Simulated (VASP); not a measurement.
# Al15GaO24 (a cell with a defect) in VASP: relaxation of the atoms with PBE

Aim: the relaxation of the atoms of Al15GaO24 (a cell with a defect) with PBE.

All numbers are computed with VASP 6.6.1; they aren't measurements. Logs are shortened: lines on timing, memory, paths and dates and some standing lists are left out, and cuts for length are marked.

## 1. The cell of the first run

The cell holds a defect, 40 atoms: a = 5.181 Å, b = 10.361 Å, c = 10.361 Å, α = 55.29°, β = 55.29°, γ = 55.29°.

## 2. Relaxation of the atoms, PBE

File INCAR:

```
SYSTEM = Al15GaO24
PREC = Accurate
ENCUT = 520
EDIFF = 1E-7
ISMEAR = 0
SIGMA = 0.01
LREAL = Auto
LASPH = .TRUE.
NELM = 120
ALGO = Normal
ISIF = 2
LWAVE = .FALSE.
LCHARG = .FALSE.
GGA = PE
IBRION = 2
NSW = 100
EDIFFG = -0.03
GGA_COMPAT = .FALSE.
NELMIN = 4
```

File KPOINTS:

```
Automatic mesh
0
Gamma
  1 1 1
  0.25 0.25 0.25
```

File POSCAR:

```
Al15GaO24
1.0
    2.4039417600      1.3879164200      4.3742070900
   -4.8078835200      2.7758328500      8.7484141900
    0.0000000000     -5.5516656900      8.7484141900
Al Ga O
15 1 24
Direct
    0.6478877100      0.3239438500      0.3239438500
    0.1478877100      0.0739438500      0.0739438500
    0.3521122900      0.1760561500      0.1760561500
    0.6478877100      0.3239438500      0.8239438500
    0.8521122900      0.4260561500      0.9260561500
    0.1478877100      0.0739438500      0.5739438500
    0.3521122900      0.1760561500      0.6760561500
    0.6478877100      0.8239438500      0.3239438500
    0.8521122900      0.9260561500      0.4260561500
    0.1478877100      0.5739438500      0.0739438500
    0.3521122900      0.6760561500      0.1760561500
    0.6478877100      0.8239438500      0.8239438500
    0.8521122900      0.9260561500      0.9260561500
    0.1478877100      0.5739438500      0.5739438500
    0.3521122900      0.6760561500      0.6760561500
    0.8521122900      0.4260561500      0.4260561500
    0.4438508600      0.0280745700      0.3750000000
    0.9438508600      0.1250000000      0.2780745700
    0.0561491400      0.3750000000      0.2219254300
    0.7500000000      0.2219254300      0.0280745700
    0.2500000000      0.2780745700      0.4719254300
    0.5561491400      0.4719254300      0.1250000000
    0.4438508600      0.0280745700      0.8750000000
    0.9438508600      0.1250000000      0.7780745700
    0.0561491400      0.3750000000      0.7219254300
    0.7500000000      0.2219254300      0.5280745700
    0.2500000000      0.2780745700      0.9719254300
    0.5561491400      0.4719254300      0.6250000000
    0.4438508600      0.5280745700      0.3750000000
    0.9438508600      0.6250000000      0.2780745700
    0.0561491400      0.8750000000      0.2219254300
    0.7500000000      0.7219254300      0.0280745700
    0.2500000000      0.7780745700      0.4719254300
    0.5561491400      0.9719254300      0.1250000000
    0.4438508600      0.5280745700      0.8750000000
    0.9438508600      0.6250000000      0.7780745700
    0.0561491400      0.8750000000      0.7219254300
    0.7500000000      0.7219254300      0.5280745700
    0.2500000000      0.7780745700      0.9719254300
    0.5561491400      0.9719254300      0.6250000000
```

Potentials or basis: VASP PAW PBE potentials, release 64 (Al, Ga_d, O).

On the command line:

```bash
$ cat potpaw_PBE.64/Al/POTCAR potpaw_PBE.64/Ga_d/POTCAR potpaw_PBE.64/O/POTCAR > POTCAR
$ mpirun -np 1 vasp_std > vasp.out
```

OUTCAR:

```text
SYSTEM = Al15GaO24
   PREC = Accurate
   ENCUT = 520
   EDIFF = 1E-7
   ISMEAR = 0
   LREAL = Auto
   LASPH = .TRUE.
   NELM = 120
   ISIF = 2
   GGA = PE
   IBRION = 2
   NSW = 100
   EDIFFG = -0.03
   NELMIN = 4

 ion  position               nearest neighbor table
   1  0.648  0.324  0.324-  18 1.87  22 1.87  21 1.87  19 1.99  26 1.99  29 1.99  16 2.68   3 2.82
                             7 2.82  11 2.82   5 3.25   9 3.25
   2  0.148  0.074  0.074-  23 1.87  31 1.87  20 1.87  34 1.99  27 1.99  18 1.99   3 2.68  13 2.82
                             9 2.82   5 2.82   7 3.25  11 3.25   3 3.25
   3  0.352  0.176  0.176-  19 1.87  17 1.87  20 1.87  18 1.99  27 1.99  34 1.99   2 2.68   1 2.82
                             4 2.82   8 2.82   6 3.25  10 3.25   2 3.25
   4  0.648  0.324  0.824-  24 1.87  28 1.87  27 1.87  25 1.99  20 1.99  35 1.99   5 2.68   7 2.82
                             3 2.82  15 2.82  13 3.25   5 3.25
   5  0.852  0.426  0.926-  22 1.87  36 1.87  27 1.87  35 1.99  20 1.99  25 1.99   4 2.68  10 2.82
                            14 2.82   2 2.82   1 3.25  12 3.25   4 3.25
   6  0.148  0.074  0.574-  17 1.87  37 1.87  26 1.87  40 1.99  21 1.99  24 1.99   7 2.68   9 2.82
                            13 2.82  16 2.82   3 3.25  15 3.25   7 3.25
   7  0.352  0.176  0.676-  25 1.87  23 1.87  26 1.87  24 1.99  21 1.99  40 1.99   6 2.68   4 2.82
                             1 2.82  12 2.82   2 3.25  14 3.25   6 3.25
   8  0.648  0.824  0.324-  30 1.87  34 1.87  33 1.87  31 1.99  38 1.99  17 1.99   9 2.68  11 2.82
                            15 2.82   3 2.82  13 3.25   9 3.25
   9  0.852  0.926  0.426-  40 1.87  18 1.87  33 1.87  17 1.99  38 1.99  31 1.99   8 2.68   6 2.82
                             2 2.82  14 2.82  12 3.25   1 3.25   8 3.25
  10  0.148  0.574  0.074-  35 1.87  19 1.87  32 1.87  22 1.99  39 1.99  30 1.99  11 2.68   5 2.82
                            16 2.82  13 2.82  15 3.25   3 3.25  11 3.25
  11  0.352  0.676  0.176-  31 1.87  29 1.87  32 1.87  30 1.99  39 1.99  22 1.99  10 2.68   8 2.82
                            12 2.82   1 2.82  14 3.25   2 3.25  10 3.25
  12  0.648  0.824  0.824-  36 1.87  40 1.87  39 1.87  37 1.99  32 1.99  23 1.99  13 2.68  15 2.82
                            11 2.82   7 2.82   9 3.25   5 3.25  13 3.25
  13  0.852  0.926  0.926-  34 1.87  24 1.87  39 1.87  23 1.99  32 1.99  37 1.99  12 2.68   2 2.82
                             6 2.82  10 2.82   8 3.25   4 3.25  12 3.25
  14  0.148  0.574  0.574-  29 1.87  25 1.87  38 1.87  28 1.99  33 1.99  36 1.99  15 2.68  16 2.82
                             5 2.82   9 2.82  11 3.25   7 3.25  15 3.25
  15  0.352  0.676  0.676-  37 1.87  35 1.87  38 1.87  36 1.99  33 1.99  28 1.99  14 2.68  12 2.82
                             8 2.82   4 2.82  10 3.25   6 3.25  14 3.25
  16  0.852  0.426  0.426-  28 1.87  30 1.87  21 1.87  29 1.99  26 1.99  19 1.99   1 2.68  14 2.82
                            10 2.82   6 2.82
  17  0.444  0.028  0.375-   6 1.87   3 1.87   9 1.99   8 1.99
  18  0.944  0.125  0.278-   1 1.87   9 1.87   3 1.99   2 1.99
  19  0.056  0.375  0.222-   3 1.87  10 1.87   1 1.99  16 1.99
  20  0.750  0.222  0.028-   3 1.87   2 1.87   5 1.99   4 1.99
  21  0.250  0.278  0.472-   1 1.87  16 1.87   6 1.99   7 1.99
  22  0.556  0.472  0.125-   5 1.87   1 1.87  10 1.99  11 1.99
[... 16 lines left out ...]
  39  0.250  0.778  0.972-  12 1.87  13 1.87  10 1.99  11 1.99
  40  0.556  0.972  0.625-   9 1.87  12 1.87   6 1.99   7 1.99

  LATTYP: Found a base centered monoclinic cell.
 ALAT       =    14.1357249055
 B/A-ratio  =     0.6802457681
 C/A-ratio  =     0.3664920511
 COS(beta)  =    -0.1016821385

  Lattice vectors:

 A1 = (   7.2118252800,  -1.3879164300,  -4.3742071000)
 A2 = (   2.4039417600,   6.9395821100,  -4.3742071000)
 A3 = (   2.4039417600,   1.3879164200,   4.3742070900)

Analysis of symmetry for initial positions (statically):
=====================================================================
 Subroutine PRICEL returns:
 Original cell was already a primitive cell.

 Routine SETGRP: Setting up the symmetry group for a
 base centered monoclinic supercell.

 Subroutine GETGRP returns: Found  1 space group operations
 (whereof  1 operations were pure point group operations)
 out of a pool of  4 trial point group operations.

The static configuration has the point symmetry C_1 .

Analysis of symmetry for dynamics (positions and initial velocities):
=====================================================================
 Subroutine PRICEL returns:
 Original cell was already a primitive cell.

 Routine SETGRP: Setting up the symmetry group for a
 base centered monoclinic supercell.

 Subroutine GETGRP returns: Found  1 space group operations
 (whereof  1 operations were pure point group operations)
 out of a pool of  4 trial point group operations.

The dynamic configuration has the point symmetry C_1 .

 Subroutine INISYM returns: Found  1 space group operations
 (whereof  1 operations are pure point group operations),
[... 115 lines left out ...]

  Length of vectors
     0.251967932  0.125983966  0.125983966

  Shift w.r.t. Gamma in fractional coordinates (k-lattice)
     0.250000000  0.250000000  0.250000000

 Subroutine IBZKPT returns following result:
 ===========================================

 Found      1 irreducible k-points:

 Following reciprocal coordinates:
            Coordinates               Weight
  0.250000  0.250000  0.250000      2.000000
   k-points           NKPTS =      1   k-points in BZ     NKDIM =      1   number of bands    NBANDS=    122
   number of dos      NEDOS =    301   number of ions     NIONS =     40
   total plane-waves  NPLWV = 256000
   dimension x,y,z NGX =    40 NGY =   80 NGZ =   80
   dimension x,y,z NGXF=    80 NGYF=  160 NGZF=  160
   ions per type =              15   1  24
   NGX,Y,Z   is equivalent  to a cutoff of  12.84, 12.84, 12.84 a.u.
   NGXF,Y,Z  is equivalent  to a cutoff of  25.67, 25.67, 25.67 a.u.
 SYSTEM =  Al15GaO24
   PREC   = accura    normal or accurate (medium, high low for compatibility)
   ISTART =      0    job   : 0-new  1-cont  2-samecut
   ICHARG =      2    charge: 1-file 2-atom 10-const
   ISPIN  =      1    spin polarized calculation?
   LNONCOLLINEAR =      F non collinear calculations
   LSORBIT =      F    spin-orbit coupling
   LASPH  =      T    aspherical Exc in radial PAW
   ENCUT  =  520.0 eV  38.22 Ry    6.18 a.u.   9.63 19.27 19.27*2*pi/ulx,y,z
   NELM   =    120;   NELMIN=  4; NELMDL= -5     # of ELM steps
   EDIFF  = 0.1E-06   stopping-criterion for ELM
   LREAL  =      T    real-space projection
   EDIFFG = -.3E-01   stopping-criterion for IOM
   NSW    =    100    number of steps for IOM
   IBRION =      2    ionic relax: 0-MD 1-quasi-New 2-CG
   NFREE  =      1    steps in history (QN), initial steepest desc. (CG)
   ISIF   =      2    stress and relaxation
   ISYM   =      2    0-nonsym 1-usesym 2-fastsym
   POTIM  = 0.5000    time-step for ionic-motion
   TEBEG  =    0.0;   TEEND  =   0.0 temperature during run
   PSTRESS=    0.0 pullay stress
   NELECT =     202.0000    total number of electrons
   NUPDOWN=      -1.0000    fix difference up-down
   EMIN   =  10.00;   EMAX   =-10.00  energy-range for DOS
   EFERMI =   0.00;   METHOD = LEGACY
   ISMEAR =     0;   SIGMA  =   0.01  broadening in eV -4-tet -1-fermi 0-gaus
   EFERMI_NEDOS =   21; number of points for ismear=-14 and -15
   IALGO  =     38    algorithm
   IMIX   =      4    mixing-type and parameters
     AMIX     =   0.40;   BMIX     =  1.00
     AMIX_MAG =   1.60;   BMIX_MAG =  1.00
  volume/ion in A,a.u.               =       8.76        59.09
  Fermi-wavevector in a.u.,A,eV,Ry     =   1.362676  2.575085 25.264474  1.856886
  Thomas-Fermi vector in A             =   2.489145
   LORBIT       =      0    0 simple, 1 ext, 2 COOP (PROOUT), +10 PAW based schemes
   GGA     = PE    functional components
   LHFCALC =     F    Hartree Fock is set to
   AEXX    =    0.0000 exact exchange contribution
   IVDW    =     0    specifies the selected vdW correction
   LEPSILON=     F    determine dielectric tensor
   LRPA    =     F    only Hartree local field effects (RPA)
 conjugate gradient relaxation of ions
 non-spin polarized calculation
 Gauss-broadening in eV      SIGMA  =   0.01
  energy-cutoff  :      520.00
  volume of cell :      350.27
 maximum number of plane-waves:      9444
 NGX is ok and might be reduce to    40
   NGX = 19   NGY = 39   NGZ = 39

--------------------------------------- Ionic step        1  -------------------------------------------

 number of electron     202.0000033 magnetization

 Free energy of the ion-electron system (eV)
  ---------------------------------------------------
  ext. energy  EPLUGINS =         0.00000000
  ---------------------------------------------------
  free energy    TOTEN  =      -294.91615194 eV

  energy without entropy =     -294.91615194  energy(sigma->0) =     -294.91615194

------------------------ aborting loop because EDIFF is reached ----------------------------------------

  FORCE on cell =-STRESS in cart. coord.  units (eV):
  Direction    XX          YY          ZZ          XY          YZ          ZX
  --------------------------------------------------------------------------------------
  -------------------------------------------------------------------------------------
  Total        5.3103338      5.5241600      4.7113764     -0.1388368      0.0224295      0.0490063
  in kB       24.2903944     25.2684727     21.5506587     -0.6350640      0.1025965      0.2241634
  external PRESSURE =      23.7031753 kB  Pullay stress =       0.0000000 kB
[... 203 lines left out ...]
  FREE ENERGIE OF THE ION-ELECTRON SYSTEM (eV)
  ---------------------------------------------------
  free  energy   TOTEN  =      -295.1190889301 eV

  energy  without entropy=     -295.1190889301  energy(sigma->0) =     -295.11908893

[... ionic steps 4 to 9 ...]

--------------------------------------- Ionic step       10  -------------------------------------------

 number of electron     202.0000027 magnetization

------------------------ aborting loop because EDIFF is reached ----------------------------------------
[... 143 lines left out ...]
--------------------------------------- Ionic step       12  -------------------------------------------

 number of electron     202.0000026 magnetization

 Free energy of the ion-electron system (eV)
  ---------------------------------------------------
  ext. energy  EPLUGINS =         0.00000000
  ---------------------------------------------------
  free energy    TOTEN  =      -295.17262005 eV

  energy without entropy =     -295.17262005  energy(sigma->0) =     -295.17262005

 E-fermi :   5.7647     XC(G=0): -11.6161

 val. band max:        5.7140069818   @ k =   0.2500   0.2500   0.2500
 cond. band min:      12.0077566649   @ k =   0.2500   0.2500   0.2500
 fundamental gap:      6.2937496831
 Fermi energy:         5.7647024483

 k-point     1 :       0.2500    0.2500    0.2500
  band No.  band energies     occupation
      1     -13.0896      2.00000
      2     -12.1234      2.00000
      3     -12.0937      2.00000
      4     -12.0535      2.00000
      5     -12.0140      2.00000
      6     -11.9951      2.00000
[... 105 lines left out ...]
    112      15.5554      0.00000
    113      15.6637      0.00000
 [bands above 113 left out]

------------------------ aborting loop because EDIFF is reached ----------------------------------------

  FORCE on cell =-STRESS in cart. coord.  units (eV):
  Direction    XX          YY          ZZ          XY          YZ          ZX
  --------------------------------------------------------------------------------------
  -------------------------------------------------------------------------------------
  Total        4.8720784      5.0841650      3.6876215     -0.1813338     -0.0175991      0.0344787
  in kB       22.2857373     23.2558587     16.8678249     -0.8294526     -0.0805015      0.1577114
  external PRESSURE =      20.8031403 kB  Pullay stress =       0.0000000 kB
[... 55 lines left out ...]
  FREE ENERGIE OF THE ION-ELECTRON SYSTEM (eV)
  ---------------------------------------------------
  free  energy   TOTEN  =      -295.1726200532 eV

  energy  without entropy=     -295.1726200532  energy(sigma->0) =     -295.17262005

 reached required accuracy - stopping structural energy minimisation
```

Run time: 23 min. Hardware: 1 thread of AMD EPYC 7R43 (Zen 3), shared host; peak memory 0.59 GiB.

Results:

```
Free energy                  : -295.1726 eV
Energy gained by relaxing    : 6.4 meV/atom
Ionic steps                  : 12
Pressure after relaxing      : 2.1 GPa
Largest force after relaxing : 0.019 eV/Å
Band gap on the k mesh       : 6.29 eV
```

Forces in eV/Å, atoms in the order of the input:
```
Al   0.009 -0.004 -0.007
Al   0.000  0.004  0.008
Al   0.003  0.001 -0.006
Al  -0.009  0.002 -0.001
Al  -0.004  0.002 -0.011
Al   0.008  0.003 -0.006
Al   0.008  0.007  0.006
Al  -0.006  0.001  0.000
Al  -0.001  0.003 -0.010
Al  -0.013  0.002 -0.010
Al  -0.018  0.000  0.006
Al   0.003  0.004 -0.008
Al  -0.002  0.003 -0.011
Al   0.005 -0.009  0.000
Al   0.007 -0.009 -0.006
Ga   0.004 -0.008 -0.006
O    0.003  0.003  0.005
O   -0.007  0.000  0.011
O   -0.001  0.000  0.010
O    0.002  0.004  0.009
O    0.004  0.003  0.018
O    0.002  0.000  0.009
O    0.005 -0.002  0.005
O    0.010 -0.006 -0.002
O   -0.003 -0.004 -0.005
O   -0.002  0.001  0.004
O   -0.003 -0.002  0.008
O   -0.001  0.000 -0.001
O    0.000  0.001 -0.002
O    0.005  0.002  0.010
O   -0.002 -0.002  0.001
O   -0.007  0.001 -0.002
O    0.001  0.004 -0.007
O   -0.001  0.005 -0.001
O   -0.001  0.001 -0.001
O   -0.011 -0.009 -0.006
O    0.005 -0.004  0.000
O    0.000  0.001 -0.005
O   -0.007  0.003 -0.004
O    0.011 -0.001  0.007
```

The path:
```csv
step,energy change (eV),largest force (eV/Å),pressure (GPa)
1,0.0000,1.5532,2.37
2,-0.1810,0.6286,2.17
3,-0.2029,0.4946,2.16
4,-0.2410,0.2664,2.10
5,-0.2412,0.2510,2.10
6,-0.2524,0.1101,2.09
7,-0.2526,0.0991,2.09
8,-0.2550,0.0441,2.08
9,-0.2550,0.0467,2.08
10,-0.2560,0.0358,2.08
11,-0.2561,0.0415,2.08
12,-0.2565,0.0189,2.08
```

Final structure:
```yaml
crystal:
  lattice:
    - [2.40394, 1.38792, 4.37421]
    - [-4.80788, 2.77583, 8.74841]
    - [0.00000, -5.55167, 8.74841]
  atoms:
    - { symbol: Al, position: [0.65411, 0.32426, 0.32321] }
    - { symbol: Al, position: [0.14780, 0.07430, 0.07385] }
    - { symbol: Al, position: [0.35298, 0.17550, 0.17550] }
    - { symbol: Al, position: [0.64771, 0.32263, 0.82660] }
    - { symbol: Al, position: [0.85156, 0.42642, 0.92661] }
    - { symbol: Al, position: [0.15014, 0.07192, 0.57444] }
    - { symbol: Al, position: [0.35329, 0.17463, 0.67702] }
    - { symbol: Al, position: [0.64519, 0.82669, 0.32381] }
    - { symbol: Al, position: [0.85351, 0.92627, 0.42579] }
    - { symbol: Al, position: [0.14886, 0.57462, 0.07235] }
    - { symbol: Al, position: [0.35192, 0.67769, 0.17458] }
    - { symbol: Al, position: [0.64770, 0.82377, 0.82398] }
    - { symbol: Al, position: [0.85203, 0.92624, 0.92605] }
    - { symbol: Al, position: [0.14387, 0.57438, 0.57454] }
    - { symbol: Al, position: [0.35003, 0.67643, 0.67709] }
    - { symbol: Ga, position: [0.85795, 0.42836, 0.42895] }
    - { symbol: O, position: [0.44420, 0.02787, 0.37456] }
    - { symbol: O, position: [0.94554, 0.12454, 0.27748] }
    - { symbol: O, position: [0.05795, 0.37563, 0.21639] }
    - { symbol: O, position: [0.74993, 0.22195, 0.02790] }
    - { symbol: O, position: [0.26589, 0.27064, 0.47290] }
    - { symbol: O, position: [0.55388, 0.47191, 0.12553] }
    - { symbol: O, position: [0.44365, 0.02780, 0.87533] }
    - { symbol: O, position: [0.94371, 0.12516, 0.77780] }
    - { symbol: O, position: [0.05527, 0.37470, 0.72165] }
    - { symbol: O, position: [0.75352, 0.21641, 0.52899] }
    - { symbol: O, position: [0.24963, 0.27756, 0.97172] }
    - { symbol: O, position: [0.54279, 0.47279, 0.63267] }
    - { symbol: O, position: [0.43163, 0.52866, 0.37561] }
    - { symbol: O, position: [0.94273, 0.63314, 0.27105] }
    - { symbol: O, position: [0.05670, 0.87609, 0.22158] }
    - { symbol: O, position: [0.74999, 0.72233, 0.02750] }
    - { symbol: O, position: [0.25034, 0.77736, 0.47213] }
    - { symbol: O, position: [0.55675, 0.97280, 0.12433] }
    - { symbol: O, position: [0.44428, 0.52841, 0.87512] }
    - { symbol: O, position: [0.94107, 0.62533, 0.77873] }
    - { symbol: O, position: [0.05580, 0.87453, 0.72241] }
    - { symbol: O, position: [0.74832, 0.72198, 0.52768] }
    - { symbol: O, position: [0.25074, 0.77895, 0.97068] }
    - { symbol: O, position: [0.55705, 0.96935, 0.62589] }
```

Caveat: the k points lie up to 1.22 Å⁻¹ apart.
